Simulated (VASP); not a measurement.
# CsGdO3 (Pm-3m) in VASP: notebook

Runs on CsGdO3. Level: PBEsol+U. Tasks: single point.

Everything below comes from runs of VASP 6.6.1. Logs are shortened: lines on timing, memory, paths and dates and some standing lists are left out, and cuts for length are marked.

**1. The cell of the first run**

The structure is cubic, space group Pm-3m (No. 221). The conventional cell has a = 4.545 Å, b = 4.545 Å, c = 4.545 Å, α = 90.00°, β = 90.00°, γ = 90.00°. Cs (site symmetry m-3m) has 12 O at 3.21 Å and 8 Gd at 3.94 Å within 4.2 Å. Within 3.0 Å of Gd (site symmetry m-3m) lie 6 O at 2.27 Å. Within 3.0 Å of O (site symmetry 4/mmm) lie 2 Gd at 2.27 Å.

**2. Single point, PBEsol+U, collinear spin, ferromagnetic start**

Input file INCAR:

```
SYSTEM = CsGdO3
PREC = Accurate
ENCUT = 520
EDIFF = 1E-6
ISMEAR = -1
SIGMA = 0.05
LREAL = .FALSE.
LASPH = .TRUE.
NELM = 150
ALGO = Normal
ISIF = 2
LWAVE = .FALSE.
LCHARG = .FALSE.
ISPIN = 2
MAGMOM = 0 4.9 0 0 0
LORBIT = 11
LMAXMIX = 6
LDAU = .TRUE.
LDAUTYPE = 2
LDAUL = -1 3 -1
LDAUU = 0 2 0
LDAUJ = 0 0 0
LDAUPRINT = 1
GGA = PS
NBANDS = 34
```

Input file KPOINTS:

```
regular mesh
0
G
  5 5 5
  0 0 0
```

Input file POSCAR:

```
CsGdO3
1.0
    4.5454550000      0.0000000000      0.0000000000
    0.0000000000      4.5454550000      0.0000000000
    0.0000000000      0.0000000000      4.5454550000
Cs Gd O
1 1 3
Direct
    0.0000000000      0.0000000000      0.0000000000
    0.5000000000      0.5000000000      0.5000000000
    0.5000000000      0.5000000000      0.0000000000
    0.5000000000      0.0000000000      0.5000000000
    0.0000000000      0.5000000000      0.5000000000
```

Potentials or basis: VASP PAW PBE potentials, release 64 (Cs_sv, Gd, O).

Command:

```
$ cat potpaw_PBE.64/Cs_sv/POTCAR potpaw_PBE.64/Gd/POTCAR potpaw_PBE.64/O/POTCAR > POTCAR
$ mpirun -np 1 vasp_std > vasp.out
```

OUTCAR:

```text
SYSTEM = CsGdO3
   PREC = Accurate
   ENCUT = 520
   EDIFF = 1E-6
   ISMEAR = -1
   LREAL = .FALSE.
   LASPH = .TRUE.
   NELM = 150
   ISIF = 2
   ISPIN = 2
   LORBIT = 11
   GGA = PS

 ion  position               nearest neighbor table
   1  0.000  0.000  0.000-
   2  0.500  0.500  0.500-   3 2.27   4 2.27   5 2.27   3 2.27   4 2.27   5 2.27
   3  0.500  0.500  0.000-   2 2.27   2 2.27
   4  0.500  0.000  0.500-   2 2.27   2 2.27
   5  0.000  0.500  0.500-   2 2.27   2 2.27

  LATTYP: Found a simple cubic cell.
 ALAT       =     4.5454550000

  Lattice vectors:

 A1 = (   4.5454550000,   0.0000000000,   0.0000000000)
 A2 = (   0.0000000000,   4.5454550000,   0.0000000000)
 A3 = (   0.0000000000,   0.0000000000,   4.5454550000)

Analysis of symmetry for initial positions (statically):
=====================================================================
 Subroutine PRICEL returns:
 Original cell was already a primitive cell.

 Routine SETGRP: Setting up the symmetry group for a
 simple cubic supercell.

 Subroutine GETGRP returns: Found 48 space group operations
 (whereof 48 operations were pure point group operations)
 out of a pool of 48 trial point group operations.

The static configuration has the point symmetry O_h .

Analysis of symmetry for dynamics (positions and initial velocities):
=====================================================================
 Subroutine PRICEL returns:
 Original cell was already a primitive cell.

 Routine SETGRP: Setting up the symmetry group for a
 simple cubic supercell.

 Subroutine GETGRP returns: Found 48 space group operations
 (whereof 48 operations were pure point group operations)
 out of a pool of 48 trial point group operations.

The dynamic configuration has the point symmetry O_h .

Analysis of structural, dynamic, and magnetic symmetry:
=====================================================================
 Subroutine PRICEL returns:
 Original cell was already a primitive cell.

 Routine SETGRP: Setting up the symmetry group for a
 simple cubic supercell.

 Subroutine GETGRP returns: Found 48 space group operations
 (whereof 48 operations were pure point group operations)
 out of a pool of 48 trial point group operations.

The overall configuration has the point symmetry O_h .

 Subroutine INISYM returns: Found 48 space group operations
 (whereof 48 operations are pure point group operations),
 and found     1 'primitive' translations

----------------------------------------------------------------------------------------

                                     Primitive cell

  volume of cell :      93.9144

  direct lattice vectors                    reciprocal lattice vectors
     4.545455000  0.000000000  0.000000000     0.219999978  0.000000000  0.000000000
[... 131 lines left out ...]
  0.0000  0.0000 -0.0000  0.0000  0.0079  0.0000  0.9785

spin component  2

  0.0211  0.0000  0.0100  0.0000  0.0000  0.0000 -0.0000
  0.0000  0.0000  0.0000  0.0000  0.0000  0.0000  0.0000
  0.0100  0.0000  0.0159 -0.0000  0.0000 -0.0000  0.0000
  0.0000  0.0000 -0.0000  0.0288 -0.0000  0.0000  0.0000
  0.0000  0.0000  0.0000 -0.0000  0.0159  0.0000 -0.0100
  0.0000  0.0000 -0.0000  0.0000  0.0000  0.0082  0.0000
 -0.0000  0.0000  0.0000  0.0000 -0.0100  0.0000  0.0211

 occupancies and eigenvectors

  o =  0.0000  v =  0.0000  0.0000  0.0000  0.0000  0.0000  0.0000  0.0000  0.0000  1.0000 -0.0000  0.0000 -0.0000 -0.0000  0.0000      0.0000  0.0000  0.0000  0.0000  0.0000  0.0000  0.0000  0.0000  0.0000  0.0000  0.0000  0.0000  0.0000  0.0000
  o =  0.0082  v =  0.0000  0.0000  0.0000  0.0000  0.0000  0.0000  0.0000  0.6124 -0.0000 -0.7906 -0.0000  0.0004  0.0000  0.0003      0.0000  0.0000  0.0000  0.0000  0.0000  0.0000  0.0000  0.0000  0.0000  0.0000  0.0000  0.0000  0.0000  0.0000
  o =  0.0082  v =  0.0000  0.0000  0.0000  0.0000  0.0000  0.0000  0.0000  0.0003  0.0000 -0.0004  0.0000 -0.7906 -0.0001 -0.6124      0.0000  0.0000  0.0000  0.0000  0.0000  0.0000  0.0000  0.0000  0.0000  0.0000  0.0000  0.0000  0.0000  0.0000
  o =  0.0082  v =  0.0000  0.0000  0.0000  0.0000  0.0000  0.0000  0.0000  0.0000 -0.0000 -0.0000  0.0000  0.0000 -1.0000  0.0000      0.0000  0.0000  0.0000  0.0000  0.0000  0.0000  0.0000  0.0000  0.0000  0.0000  0.0000  0.0000  0.0000  0.0000
  o =  0.0288  v =  0.0000  0.0000  0.0000  0.0000  0.0000  0.0000  0.0000 -0.0000  0.0000  0.0000 -1.0000  0.0001 -0.0000 -0.0001      0.0000  0.0000  0.0000  0.0000  0.0000  0.0000  0.0000  0.0000  0.0000  0.0000  0.0000  0.0000  0.0000  0.0000
  o =  0.0288  v =  0.0000  0.0000  0.0000  0.0000  0.0000  0.0000  0.0000  0.7906  0.0000  0.6124 -0.0000  0.0000 -0.0000 -0.0000      0.0000  0.0000  0.0000  0.0000  0.0000  0.0000  0.0000  0.0000  0.0000  0.0000  0.0000  0.0000  0.0000  0.0000
  o =  0.0288  v =  0.0000  0.0000  0.0000  0.0000  0.0000  0.0000  0.0000  0.0000 -0.0000  0.0000 -0.0001 -0.6124 -0.0000  0.7906      0.0000  0.0000  0.0000  0.0000  0.0000  0.0000  0.0000  0.0000  0.0000  0.0000  0.0000  0.0000  0.0000  0.0000
  o =  0.9724  v = -0.0000  0.0000 -0.0000 -0.0010  0.6124  0.0000 -0.7906  0.0000  0.0000  0.0000  0.0000  0.0000  0.0000  0.0000      0.0000  0.0000  0.0000  0.0000  0.0000  0.0000  0.0000  0.0000  0.0000  0.0000  0.0000  0.0000  0.0000  0.0000
  o =  0.9724  v =  0.7906 -0.0000  0.6124 -0.0000  0.0000 -0.0000 -0.0000  0.0000  0.0000  0.0000  0.0000  0.0000  0.0000  0.0000      0.0000  0.0000  0.0000  0.0000  0.0000  0.0000  0.0000  0.0000  0.0000  0.0000  0.0000  0.0000  0.0000  0.0000
  o =  0.9724  v = -0.0000 -0.0000 -0.0000 -1.0000 -0.0006 -0.0000  0.0008  0.0000  0.0000  0.0000  0.0000  0.0000  0.0000  0.0000      0.0000  0.0000  0.0000  0.0000  0.0000  0.0000  0.0000  0.0000  0.0000  0.0000  0.0000  0.0000  0.0000  0.0000
  o =  0.9887  v = -0.0000  0.0000  0.0000 -0.0000  0.7906  0.0024  0.6124  0.0000  0.0000  0.0000  0.0000  0.0000  0.0000  0.0000      0.0000  0.0000  0.0000  0.0000  0.0000  0.0000  0.0000  0.0000  0.0000  0.0000  0.0000  0.0000  0.0000  0.0000
  o =  0.9887  v = -0.6124 -0.0000  0.7906 -0.0000 -0.0000  0.0000 -0.0000  0.0000  0.0000  0.0000  0.0000  0.0000  0.0000  0.0000      0.0000  0.0000  0.0000  0.0000  0.0000  0.0000  0.0000  0.0000  0.0000  0.0000  0.0000  0.0000  0.0000  0.0000
  o =  0.9887  v = -0.0000 -0.0000  0.0000  0.0000  0.0019 -1.0000  0.0015  0.0000  0.0000  0.0000  0.0000  0.0000  0.0000  0.0000      0.0000  0.0000  0.0000  0.0000  0.0000  0.0000  0.0000  0.0000  0.0000  0.0000  0.0000  0.0000  0.0000  0.0000
  o =  0.9890  v =  0.0000 -1.0000 -0.0000  0.0000  0.0000  0.0000  0.0000  0.0000  0.0000  0.0000  0.0000  0.0000  0.0000  0.0000      0.0000  0.0000  0.0000  0.0000  0.0000  0.0000  0.0000  0.0000  0.0000  0.0000  0.0000  0.0000  0.0000  0.0000

 number of electron      45.0000011 magnetization       5.0005524

 Free energy of the ion-electron system (eV)
  ---------------------------------------------------
  ext. energy  EPLUGINS =         0.00000000
  ---------------------------------------------------
  free energy    TOTEN  =       -37.81674201 eV

  energy without entropy =      -37.76611996  energy(sigma->0) =      -37.79143099

 E-fermi :   0.2544     XC(G=0): -10.0108

 val. band max:        0.2395563781   @ k =   0.4000   0.4000   0.2000
 cond. band min:       0.2550746496   @ k =   0.2000   0.2000   0.2000
 fundamental gap:      0.0155182715
 Fermi energy:         0.2543507165

 spin component 1

 k-point     1 :       0.0000    0.0000    0.0000
  band No.  band energies     occupation
      1     -41.9256      1.00000
      2     -19.4469      1.00000
      3     -19.4469      1.00000
      4     -19.4469      1.00000
      5     -18.7195      1.00000
      6     -15.0485      1.00000
[... 359 lines left out ...]
     33       8.6446      0.00000
     34      10.5992      0.00000
 Fermi energy:         0.2543507165

 spin component 2

 k-point     1 :       0.0000    0.0000    0.0000
  band No.  band energies     occupation
      1     -38.8697      1.00000
      2     -18.7504      1.00000
      3     -17.3793      1.00000
      4     -17.3793      1.00000
      5     -17.3793      1.00000
      6     -15.9471      1.00000
[... 359 lines left out ...]
     33       8.9718      0.00000
     34      10.5914      0.00000

------------------------ aborting loop because EDIFF is reached ----------------------------------------

  FORCE on cell =-STRESS in cart. coord.  units (eV):
  Direction    XX          YY          ZZ          XY          YZ          ZX
  --------------------------------------------------------------------------------------
  -------------------------------------------------------------------------------------
  Total       -1.2022471     -1.2022471     -1.2022471      0.0000000      0.0000000     -0.0000000
  in kB      -20.5103104    -20.5103104    -20.5103104      0.0000000      0.0000000     -0.0000000
  external PRESSURE =     -20.5103104 kB  Pullay stress =       0.0000000 kB

 VOLUME and BASIS-vectors are now :
 -----------------------------------------------------------------------------
  energy-cutoff  :      520.00
  volume of cell :       93.91
      direct lattice vectors                 reciprocal lattice vectors
     4.545455000  0.000000000  0.000000000     0.219999978  0.000000000  0.000000000
     0.000000000  4.545455000  0.000000000     0.000000000  0.219999978  0.000000000
     0.000000000  0.000000000  4.545455000     0.000000000  0.000000000  0.219999978

 POSITION                                       TOTAL-FORCE (eV/Angst)
 -----------------------------------------------------------------------------------
      0.00000      0.00000      0.00000         0.000000      0.000000      0.000000
      2.27273      2.27273      2.27273         0.000000      0.000000      0.000000
      2.27273      2.27273      0.00000         0.000000      0.000000      0.000000
      2.27273      0.00000      2.27273         0.000000      0.000000      0.000000
      0.00000      2.27273      2.27273         0.000000      0.000000      0.000000
 -----------------------------------------------------------------------------------
    total drift:                                0.000000      0.000000      0.000000

  FREE ENERGIE OF THE ION-ELECTRON SYSTEM (eV)
  ---------------------------------------------------
  free  energy   TOTEN  =       -37.8167420140 eV

  energy  without entropy=      -37.7661199628  energy(sigma->0) =      -37.79143099

 total charge

# of ion       s       p       d       f       tot
--------------------------------------------------
    1        1.847   4.688   0.048   0.000   6.584
    2        2.036   5.644   0.519   6.974  15.174
    3        1.578   3.285   0.000   0.000   4.863
    4        1.578   3.285   0.000   0.000   4.863
    5        1.578   3.285   0.000   0.000   4.863
--------------------------------------------------
tot          8.617  20.187   0.568   6.974  36.346

 magnetization (x)

# of ion       s       p       d       f       tot
--------------------------------------------------
    1        0.001  -0.017   0.004   0.000  -0.012
    2        0.000  -0.094   0.078   6.756   6.740
    3       -0.008  -0.530   0.000   0.000  -0.538
    4       -0.008  -0.530   0.000   0.000  -0.538
    5       -0.008  -0.530   0.000   0.000  -0.538
--------------------------------------------------
tot         -0.022  -1.702   0.083   6.756   5.115
```

It took 4.7 min on 1 thread of Intel Xeon Platinum 8488C (Sapphire Rapids), shared host; peak memory 0.28 GiB.

What came out:

* Free energy: -37.8167 eV
* Pressure: -2.1 GPa
* Band gap on the k mesh: zero (filled and empty bands overlap)
* Net moment: 5.00 μB per cell
* Site moments: Cs -0.01; Gd +6.74; O -0.54 μB
* Valence electrons inside the program's atomic spheres: Cs 6.58; Gd 15.17; O 4.86

Levels at points of the mesh, in eV from the Fermi level:
Spin up:
```
           k point  band 21  band 22  band 23  band 24  band 25  band 26  band 27  band 28  band 29  band 30
(0.00, 0.00, 0.00)    -0.39    -0.16    -0.16    -0.16     0.54     0.54     0.54     5.00     5.00     5.00
```
Spin down:
| k point | band 16 | band 17 | band 18 | band 19 | band 20 | band 21 | band 22 | band 23 | band 24 | band 25 |
| --- | --- | --- | --- | --- | --- | --- | --- | --- | --- | --- |
| (0.00, 0.00, 0.00) | -1.10 | -1.10 | -0.84 | -0.84 | -0.84 | 4.29 | 4.45 | 4.45 | 4.45 | 4.64 |

Eigenvalues of the final occupation matrices:
```tsv
site	spin	trace	eigenvalues
site 2 f	1	6.87	0.97 0.97 0.97 0.99 0.99 0.99 0.99
site 2 f	2	0.11	0.00 0.01 0.01 0.01 0.03 0.03 0.03
```

Caveat: the PAW data sets were made with another functional, which shifts forces and pressure a little; spin-orbit coupling is left out, which moves the levels of the heavy elements; a cell with one magnetic atom can't hold antiferromagnetic order, which such compounds often take. The state reached can hang on the start; a lower one may exist.

**3. Single point, PBEsol+U, collinear spin, ferromagnetic start**

Changes to INCAR since step 2:

```diff
@@ -20,3 +20,3 @@
 LDAUL = -1 3 -1
-LDAUU = 0 2 0
+LDAUU = 0 4 0
 LDAUJ = 0 0 0
```

Input file KPOINTS:

```
Automatic mesh
0
G
  5 5 5
  0 0 0
```

POSCAR is that of step 2.

Potentials or basis: VASP PAW PBE potentials, release 64 (Cs_sv, Gd, O).

Command:

```
$ cat potpaw_PBE.64/Cs_sv/POTCAR potpaw_PBE.64/Gd/POTCAR potpaw_PBE.64/O/POTCAR > POTCAR
$ mpirun -np 1 vasp_std > vasp.out
```

Run time: 6.4 min. Hardware: 1 thread of Intel Xeon Platinum 8488C (Sapphire Rapids), shared host; peak memory 0.28 GiB.

The run converged. Its results:

```yaml
Free_energy: -37.6120 eV
Pressure: -1.3 GPa
Band_gap_on_the_k_mesh: zero (filled and empty bands overlap)
Net_moment: 5.00 μB per cell
Site_moments: Cs -0.01; Gd +6.80; O -0.55 μB
Valence_electrons_inside_the_program's_atomic_spheres: Cs 6.58; Gd 15.18; O 4.86
```

Levels at points of the mesh, in eV from the Fermi level:
Spin up:
```
           k point  band 22  band 23  band 24  band 25  band 26  band 27  band 28  band 29
(0.00, 0.00, 0.00)    -0.18    -0.18    -0.18     0.49     0.49     0.49     5.03     5.03
```
Spin down:
| k point | band 16 | band 17 | band 18 | band 19 | band 20 | band 21 | band 22 | band 23 | band 24 | band 25 |
| --- | --- | --- | --- | --- | --- | --- | --- | --- | --- | --- |
| (0.00, 0.00, 0.00) | -1.10 | -1.10 | -0.77 | -0.77 | -0.77 | 5.46 | 5.60 | 5.60 | 5.60 | 5.68 |

Eigenvalues of the final occupation matrices:
| site | spin | trace | eigenvalues |
| --- | --- | --- | --- |
| site 2 f | 1 | 6.90 | 0.98 0.98 0.98 0.99 0.99 0.99 0.99 |
| site 2 f | 2 | 0.09 | 0.00 0.01 0.01 0.01 0.02 0.02 0.02 |

Caveat: the PAW data sets were made with another functional, which shifts forces and pressure a little; spin-orbit coupling is left out, which moves the levels of the heavy elements; a cell with one magnetic atom can't hold antiferromagnetic order, which such compounds often take. The state reached can hang on the start; a lower one may exist.
